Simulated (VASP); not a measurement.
# BaTiO3 (P4mm) in VASP: notebook

The runs below take BaTiO3 through single point, relaxation of cell and atoms, with PBEsol.

Everything below comes from runs of VASP 6.6.1. Logs are shortened: lines on timing, memory, paths and dates and some standing lists are left out, and cuts for length are marked.

## 1. The cell of the first run

The structure is tetragonal, space group P4mm (No. 99). The conventional cell has a = 3.956 Å, b = 3.956 Å, c = 4.044 Å, α = 90.00°, β = 90.00°, γ = 90.00°. Within 3.7 Å of Ba (site symmetry 4mm) lie 12 O at 2.77 to 2.88 Å and 8 Ti at 3.42 to 3.49 Å. Ti (site symmetry 4mm) has 6 O at 1.84 to 2.20 Å within 2.4 Å. Within 2.4 Å of O (site symmetry 4mm) lie 2 Ti at 1.84 to 2.20 Å. Within 2.6 Å of O (site symmetry 2mm) lie 2 Ti at 1.98 Å.

## 2. Single point, PBEsol

INCAR

```
PREC     = Accurate       # precision mode
ENCUT    = 520            # plane-wave cutoff, eV
EDIFF    = 1E-6           # SCF threshold, eV
ISMEAR   = 0              # smearing method
SIGMA    = 0.01           # smearing width, eV
LREAL    = False          # projectors in reciprocal space
LASPH    = True           # aspherical terms in the spheres
NELM     = 100            # most SCF steps
ALGO     = Normal         # electronic algorithm
ISIF     = 2              # what is computed and relaxed
LWAVE    = False          # write WAVECAR
LCHARG   = False          # write CHGCAR
GGA      = PS             # functional
NBANDS   = 28             # bands
```

KPOINTS

```
regular mesh
0
Gamma
  6 6 6
```

POSCAR

```
BaTiO3
1.0
    3.9555073846      0.0000000000      0.0000000000
    0.0000000000      3.9555073846      0.0000000000
    0.0000000000      0.0000000000      4.0438777951
Ba Ti O
1 1 3
Direct
    0.0000000000      0.0000000000     -0.0019129318
    0.5000000000      0.5000000000      0.4828594114
    0.5000000000      0.5000000000      0.0277967384
    0.5000000000      0.0000000000      0.5171283910
    0.0000000000      0.5000000000      0.5171283910
```

Potentials or basis: VASP PAW PBE potentials, release 64 (Ba_sv, Ti_sv, O).

Command:

```
$ cat potpaw_PBE.64/Ba_sv/POTCAR potpaw_PBE.64/Ti_sv/POTCAR potpaw_PBE.64/O/POTCAR > POTCAR
$ mpirun -np 1 vasp_std > vasp.out
```

OUTCAR:

```text
PREC = Accurate
   ENCUT = 520
   EDIFF = 1E-6
   ISMEAR = 0
   LREAL = False
   LASPH = True
   NELM = 100
   ISIF = 2
   GGA = PS

 ion  position               nearest neighbor table
   1  0.000  0.000  0.998-   4 2.77   5 2.77   5 2.77   4 2.77   3 2.80   3 2.80   3 2.80   3 2.80
                             4 2.88   5 2.88   5 2.88   4 2.88   2 3.42   2 3.42   2 3.42   2 3.42
   2  0.500  0.500  0.483-   3 1.84   4 1.98   5 1.98   4 1.98   5 1.98   3 2.20   1 3.42   1 3.42
                             1 3.42   1 3.42   1 3.49   1 3.49   1 3.49   1 3.49
   3  0.500  0.500  0.028-   2 1.84   2 2.20   1 2.80   1 2.80   1 2.80   1 2.80
   4  0.500  0.000  0.517-   2 1.98   2 1.98   1 2.77   1 2.77   1 2.88   1 2.88
   5  0.000  0.500  0.517-   2 1.98   2 1.98   1 2.77   1 2.77   1 2.88   1 2.88

  LATTYP: Found a simple tetragonal cell.
 ALAT       =     3.9555073846
 C/A-ratio  =     1.0223411062

  Lattice vectors:

 A1 = (   3.9555073846,   0.0000000000,   0.0000000000)
 A2 = (   0.0000000000,   3.9555073846,   0.0000000000)
 A3 = (   0.0000000000,   0.0000000000,   4.0438777951)

Analysis of symmetry for initial positions (statically):
=====================================================================
 Subroutine PRICEL returns:
 Original cell was already a primitive cell.

 Routine SETGRP: Setting up the symmetry group for a
 simple tetragonal supercell.

 Subroutine GETGRP returns: Found  8 space group operations
 (whereof  8 operations were pure point group operations)
 out of a pool of 16 trial point group operations.

The static configuration has the point symmetry C_4v.

Analysis of symmetry for dynamics (positions and initial velocities):
=====================================================================
 Subroutine PRICEL returns:
 Original cell was already a primitive cell.

 Routine SETGRP: Setting up the symmetry group for a
 simple tetragonal supercell.

 Subroutine GETGRP returns: Found  8 space group operations
 (whereof  8 operations were pure point group operations)
 out of a pool of 16 trial point group operations.

The dynamic configuration has the point symmetry C_4v.

 Subroutine INISYM returns: Found  8 space group operations
 (whereof  8 operations are pure point group operations),
 and found     1 'primitive' translations

----------------------------------------------------------------------------------------

                                     Primitive cell

  volume of cell :      63.2707

  direct lattice vectors                    reciprocal lattice vectors
     3.955507385  0.000000000  0.000000000     0.252812068  0.000000000  0.000000000
     0.000000000  3.955507385  0.000000000     0.000000000  0.252812068  0.000000000
     0.000000000  0.000000000  4.043877795     0.000000000  0.000000000  0.247287394

  length of vectors
     3.955507385  3.955507385  4.043877795     0.252812068  0.252812068  0.247287394

  position of ions in fractional coordinates (direct lattice)
     0.000000000  0.000000000  0.998087068
     0.500000000  0.500000000  0.482859411
     0.500000000  0.500000000  0.027796738
     0.500000000  0.000000000  0.517128391
     0.000000000  0.500000000  0.517128391

  ion indices of the primitive-cell ions
   primitive index   ion index
                 1           1
                 2           2
                 3           3
                 4           4
                 5           5

----------------------------------------------------------------------------------------

 KPOINTS: regular mesh

Automatic generation of k-mesh.
 Grid dimensions read from file:
 generate k-points for:    6    6    6

 Generating k-lattice:

  Cartesian coordinates                     Fractional coordinates (reciprocal lattice)
     0.042135345  0.000000000  0.000000000     0.166666667  0.000000000  0.000000000
     0.000000000  0.042135345  0.000000000     0.000000000  0.166666667  0.000000000
     0.000000000  0.000000000  0.041214566     0.000000000  0.000000000  0.166666667

  Length of vectors
     0.042135345  0.042135345  0.041214566

  Shift w.r.t. Gamma in fractional coordinates (k-lattice)
     0.000000000  0.000000000  0.000000000

 Subroutine IBZKPT returns following result:
 ===========================================

 Found     40 irreducible k-points:

 Following reciprocal coordinates:
            Coordinates               Weight
  0.000000  0.000000  0.000000      1.000000
  0.166667  0.000000  0.000000      4.000000
  0.333333  0.000000  0.000000      4.000000
  0.500000  0.000000  0.000000      2.000000
  0.166667  0.166667  0.000000      4.000000
  0.333333  0.166667  0.000000      8.000000
[... 16 lines left out ...]
  0.333333  0.000000  0.333333      8.000000
  0.500000  0.000000  0.333333      4.000000
 [... further k-points ...]
   k-points           NKPTS =     40   k-points in BZ     NKDIM =     40   number of bands    NBANDS=     28
   number of dos      NEDOS =    301   number of ions     NIONS =      5
   total plane-waves  NPLWV =  27000
   dimension x,y,z NGX =    30 NGY =   30 NGZ =   30
   dimension x,y,z NGXF=    60 NGYF=   60 NGZF=   60
   ions per type =               1   1   3
   NGX,Y,Z   is equivalent  to a cutoff of  12.61, 12.61, 12.33 a.u.
   NGXF,Y,Z  is equivalent  to a cutoff of  25.22, 25.22, 24.67 a.u.
 SYSTEM =  unknown system
   PREC   = accura    normal or accurate (medium, high low for compatibility)
   ISTART =      0    job   : 0-new  1-cont  2-samecut
   ICHARG =      2    charge: 1-file 2-atom 10-const
   ISPIN  =      1    spin polarized calculation?
   LNONCOLLINEAR =      F non collinear calculations
   LSORBIT =      F    spin-orbit coupling
   LASPH  =      T    aspherical Exc in radial PAW
   ENCUT  =  520.0 eV  38.22 Ry    6.18 a.u.   7.35  7.35  7.52*2*pi/ulx,y,z
   NELM   =    100;   NELMIN=  2; NELMDL= -5     # of ELM steps
   EDIFF  = 0.1E-05   stopping-criterion for ELM
   LREAL  =      F    real-space projection
   EDIFFG = 0.1E-04   stopping-criterion for IOM
   NSW    =      0    number of steps for IOM
   IBRION =     -1    ionic relax: 0-MD 1-quasi-New 2-CG
   NFREE  =      0    steps in history (QN), initial steepest desc. (CG)
   ISIF   =      2    stress and relaxation
   ISYM   =      2    0-nonsym 1-usesym 2-fastsym
   POTIM  = 0.5000    time-step for ionic-motion
   TEBEG  =    0.0;   TEEND  =   0.0 temperature during run
   PSTRESS=    0.0 pullay stress
   NELECT =      40.0000    total number of electrons
   NUPDOWN=      -1.0000    fix difference up-down
   EMIN   =  10.00;   EMAX   =-10.00  energy-range for DOS
   EFERMI =   0.00;   METHOD = LEGACY
   ISMEAR =     0;   SIGMA  =   0.01  broadening in eV -4-tet -1-fermi 0-gaus
   EFERMI_NEDOS =   21; number of points for ismear=-14 and -15
   IALGO  =     38    algorithm
   IMIX   =      4    mixing-type and parameters
     AMIX     =   0.40;   BMIX     =  1.00
     AMIX_MAG =   1.60;   BMIX_MAG =  1.00
  volume/ion in A,a.u.               =      12.65        85.39
  Fermi-wavevector in a.u.,A,eV,Ry     =   1.405057  2.655173 26.860430  1.974186
  Thomas-Fermi vector in A             =   2.527557
   LORBIT       =      0    0 simple, 1 ext, 2 COOP (PROOUT), +10 PAW based schemes
   GGA     = PS    functional components
   LHFCALC =     F    Hartree Fock is set to
   AEXX    =    0.0000 exact exchange contribution
   IVDW    =     0    specifies the selected vdW correction
   LEPSILON=     F    determine dielectric tensor
   LRPA    =     F    only Hartree local field effects (RPA)
 non-spin polarized calculation
 Gauss-broadening in eV      SIGMA  =   0.01
  energy-cutoff  :      520.00
  volume of cell :       63.27
 maximum number of plane-waves:      1743
 NGX is ok and might be reduce to    30
   NGX = 15   NGY = 15   NGZ = 15

 number of electron      39.9999988 magnetization

 Free energy of the ion-electron system (eV)
  ---------------------------------------------------
  ext. energy  EPLUGINS =         0.00000000
  ---------------------------------------------------
  free energy    TOTEN  =       -41.99659579 eV

  energy without entropy =      -41.99659579  energy(sigma->0) =      -41.99659579

 E-fermi :   4.0131     XC(G=0): -11.5771

 val. band max:        3.8946870655   @ k =   0.5000   0.5000   0.5000
 cond. band min:       5.6762048468   @ k =   0.0000   0.0000   0.0000
 fundamental gap:      1.7815177813
 Fermi energy:         4.0130930084

 k-point     1 :       0.0000    0.0000    0.0000
  band No.  band energies     occupation
      1     -52.3444      2.00000
      2     -28.7519      2.00000
      3     -28.6796      2.00000
      4     -28.6796      2.00000
      5     -20.9628      2.00000
      6     -13.0481      2.00000
[... 20 lines left out ...]
     27       8.8479      0.00000
     28      11.0827      0.00000

 k-point     2 :       0.1667    0.0000    0.0000
  band No.  band energies     occupation
      1     -52.3440      2.00000
      2     -28.7512      2.00000
      3     -28.6955      2.00000
      4     -28.6790      2.00000
      5     -20.9287      2.00000
      6     -13.0774      2.00000
[... 20 lines left out ...]
     27       9.3873      0.00000
     28      11.7555      0.00000

 k-point     3 :       0.3333    0.0000    0.0000
  band No.  band energies     occupation
      1     -52.3434      2.00000
      2     -28.7500      2.00000
      3     -28.7271      2.00000
      4     -28.6777      2.00000
      5     -20.8590      2.00000
      6     -13.2265      2.00000
[... 20 lines left out ...]
     27      10.6019      0.00000
     28      12.0711      0.00000

 k-point     4 :       0.5000    0.0000    0.0000
  band No.  band energies     occupation
      1     -52.3430      2.00000
      2     -28.7492      2.00000
      3     -28.7428      2.00000
      4     -28.6771      2.00000
      5     -20.8233      2.00000
      6     -13.3231      2.00000
[... 578 lines left out ...]
     27      11.0573      0.00000
     28      12.5125      0.00000

 k-point    23 :       0.3333    0.0000    0.3333
  band No.  band energies     occupation
      1     -52.3427      2.00000
      2     -28.7861      2.00000
      3     -28.7247      2.00000
      4     -28.6763      2.00000
      5     -20.7966      2.00000
      6     -12.9330      2.00000
[... 20 lines left out ...]
     27      12.1698      0.00000
     28      12.4991      0.00000

 k-point    24 :       0.5000    0.0000    0.3333
  band No.  band energies     occupation
      1     -52.3424      2.00000
      2     -28.7851      2.00000
      3     -28.7401      2.00000
      4     -28.6757      2.00000
      5     -20.7702      2.00000
      6     -12.8954      2.00000
[... 20 lines left out ...]
     27      11.9831      0.00000
     28      13.2951      0.00000

 [... further k-points ...]
[... 5 lines left out ...]
  --------------------------------------------------------------------------------------
  -------------------------------------------------------------------------------------
  Total        0.7611938      0.7611938      0.7884154      0.0000000      0.0000000      0.0000000
  in kB       19.2754004     19.2754004     19.9647214      0.0000000      0.0000000      0.0000000
  external PRESSURE =      19.5051741 kB  Pullay stress =       0.0000000 kB

 VOLUME and BASIS-vectors are now :
 -----------------------------------------------------------------------------
  energy-cutoff  :      520.00
  volume of cell :       63.27
      direct lattice vectors                 reciprocal lattice vectors
     3.955507385  0.000000000  0.000000000     0.252812068  0.000000000  0.000000000
     0.000000000  3.955507385  0.000000000     0.000000000  0.252812068  0.000000000
     0.000000000  0.000000000  4.043877795     0.000000000  0.000000000  0.247287394

 POSITION                                       TOTAL-FORCE (eV/Angst)
 -----------------------------------------------------------------------------------
      0.00000      0.00000      4.03614         0.000000      0.000000      0.034522
      1.97775      1.97775      1.95262         0.000000     -0.000000      0.052948
      1.97775      1.97775      0.11241        -0.000000     -0.000000     -0.052692
      1.97775      0.00000      2.09120         0.000000      0.000000     -0.017389
      0.00000      1.97775      2.09120         0.000000      0.000000     -0.017389
 -----------------------------------------------------------------------------------
    total drift:                                0.000000      0.000000     -0.000034

  FREE ENERGIE OF THE ION-ELECTRON SYSTEM (eV)
  ---------------------------------------------------
  free  energy   TOTEN  =       -41.9965957901 eV

  energy  without entropy=      -41.9965957901  energy(sigma->0) =      -41.99659579
```

It took 1.8 min on 1 thread of AMD EPYC 7R43 (Zen 3), shared host; peak memory 0.18 GiB.

Results:

- Free energy: -41.9966 eV
- Pressure: 2.0 GPa
- Largest force: 0.053 eV/Å
- Band gap on the k mesh: 1.78 eV, indirect (least direct gap 2.19 eV)

Forces on the atoms (eV/Å):
```
Ba   0.000  0.000  0.035
Ti   0.000  0.000  0.053
O    0.000  0.000 -0.053
O    0.000  0.000 -0.017
O    0.000  0.000 -0.017
```

Caveat: the PAW data sets were made with another functional, which shifts forces and pressure a little; spin-orbit coupling is left out, which moves the levels of the heavy elements.

## 3. Relaxation of cell and atoms, PBEsol

INCAR

```
PREC = Accurate ; ENCUT = 600
EDIFF = 1E-6 ; ISMEAR = 0
SIGMA = 0.01 ; LREAL = False
LASPH = True ; NELM = 80
ALGO = Normal ; ISIF = 3
LWAVE = False ; LCHARG = False
GGA = PS ; IBRION = 2
NSW = 80 ; EDIFFG = -0.001
```

KPOINTS

```
Automatic mesh
0
Gamma
  6 6 6
```

POSCAR

```
BaTiO3
1.0
    3.9556515834      0.0000000000      0.0000000000
    0.0000000000      3.9556515834      0.0000000000
    0.0000000000      0.0000000000      4.0437166532
Ba Ti O
1 1 3
Direct
    0.0000000000      0.0000000000     -0.0019188996
    0.5000000000      0.5000000000      0.4828825509
    0.5000000000      0.5000000000      0.0278185323
    0.5000000000      0.0000000000      0.5171089082
    0.0000000000      0.5000000000      0.5171089082
```

Potentials or basis: VASP PAW PBE potentials, release 64 (Ba_sv, Ti_sv, O).

Command:

```
$ cat potpaw_PBE.64/Ba_sv/POTCAR potpaw_PBE.64/Ti_sv/POTCAR potpaw_PBE.64/O/POTCAR > POTCAR
$ mpirun -np 1 vasp_std > vasp.out
```

Run time: 16 min. Hardware: 1 thread of AMD EPYC 7R43 (Zen 3), shared host; peak memory 0.2 GiB.

Results (log left out):

| Quantity | Value |
| --- | --- |
| Free energy | -42.0063 eV |
| Relaxed volume | 12.80 Å³/atom |
| Relaxed cell | a = 3.967 Å, b = 3.967 Å, c = 4.066 Å, α = 90.00°, β = 90.00°, γ = 90.00° |
| Space group after relaxing (to 0.05 Å) | P4mm (No. 99) |
| Energy gained by relaxing | 0.8 meV/atom |
| Ionic steps | 30 |
| Pressure after relaxing | 0.0 GPa |
| Band gap on the k mesh | 1.77 eV, indirect (least direct gap 2.19 eV) |

The path:
| step | energy change (eV) | largest force (eV/Å) | pressure (GPa) | volume (Å³) |
| --- | --- | --- | --- | --- |
| 1 | 0.0000 | 0.0500 | 1.78 | 63.27 |
| 2 | 0.0007 | 0.1788 | -1.84 | 64.57 |
| 3 | -0.0035 | 0.0609 | 0.01 | 63.89 |
| 4 | -0.0035 | 0.0589 | 0.04 | 63.87 |
| 5 | -0.0036 | 0.0191 | 0.05 | 63.91 |
| 6 | -0.0037 | 0.0053 | 0.05 | 63.93 |
| 7 | -0.0037 | 0.0060 | -0.06 | 63.98 |
| 8 | -0.0037 | 0.0106 | -0.09 | 64.00 |
| 9 | -0.0038 | 0.0086 | -0.01 | 63.96 |
| 10 | -0.0037 | 0.0096 | 0.07 | 63.94 |
| 11 | -0.0038 | 0.0090 | 0.07 | 63.95 |
| 12 | -0.0038 | 0.0088 | 0.08 | 63.96 |
| 13 | -0.0038 | 0.0074 | -0.04 | 64.02 |
| 14 | -0.0038 | 0.0073 | -0.08 | 64.01 |
| 15 | -0.0038 | 0.0077 | -0.06 | 63.99 |
| 16 | -0.0038 | 0.0082 | -0.01 | 63.97 |
| 17 | -0.0038 | 0.0083 | 0.00 | 63.98 |
| 18 | -0.0038 | 0.0081 | -0.02 | 63.98 |
| 19 | -0.0038 | 0.0061 | 0.00 | 63.98 |
| 20 | -0.0038 | 0.0054 | 0.01 | 63.97 |
| 21 | -0.0038 | 0.0022 | 0.00 | 63.98 |
| 22 | -0.0038 | 0.0053 | -0.01 | 63.98 |
| 23 | -0.0038 | 0.0055 | 0.00 | 63.98 |
| 24 | -0.0038 | 0.0054 | 0.00 | 63.98 |
| 25 | -0.0038 | 0.0013 | 0.02 | 63.98 |
| 26 | -0.0038 | 0.0030 | 0.03 | 63.99 |
| 27 | -0.0038 | 0.0020 | 0.02 | 63.98 |
| 28 | -0.0038 | 0.0012 | 0.02 | 63.98 |
| 29 | -0.0038 | 0.0005 | -0.01 | 64.00 |
| 30 | -0.0038 | 0.0009 | -0.01 | 63.99 |

Final structure:
```
Ba Ti O
1.0
     3.96703    0.00000    0.00000
     0.00000    3.96703    0.00000
     0.00000    0.00000    4.06638
Ba Ti O
1 1 3
Cartesian
  0.0000 0.0000 4.0600
  1.9835 1.9835 1.9594
  1.9835 1.9835 0.1186
  1.9835 0.0000 2.1014
  0.0000 1.9835 2.1014
```

Levels at points of the mesh, in eV from the valence-band top:
```csv
k point,band 16,band 17,band 18,band 19,band 20,band 21,band 22,band 23,band 24
"(0.00, 0.00, 0.00)",-1.47,-1.27,-0.54,-0.43,-0.43,1.77,2.17,2.17,4.15
"(0.50, 0.00, 0.00)",-2.06,-1.96,-1.77,-1.23,-1.05,2.29,3.56,3.63,4.19
"(0.50, 0.50, 0.00)",-2.95,-1.89,-1.05,-1.05,-0.08,3.66,3.66,4.02,4.59
"(0.00, 0.00, 0.50)",-2.07,-2.07,-2.07,-0.74,-0.74,1.92,3.57,3.57,4.14
"(0.50, 0.00, 0.50)",-2.78,-1.80,-1.02,-0.98,-0.33,3.58,3.60,3.92,4.97
"(0.50, 0.50, 0.50)",-2.53,-2.53,-0.24,-0.24,0.00,4.20,4.20,4.25,6.33
```

Caveat: the PAW data sets were made with another functional, which shifts forces and pressure a little; spin-orbit coupling is left out, which moves the levels of the heavy elements. Zero-point motion and thermal expansion aren't in these numbers.
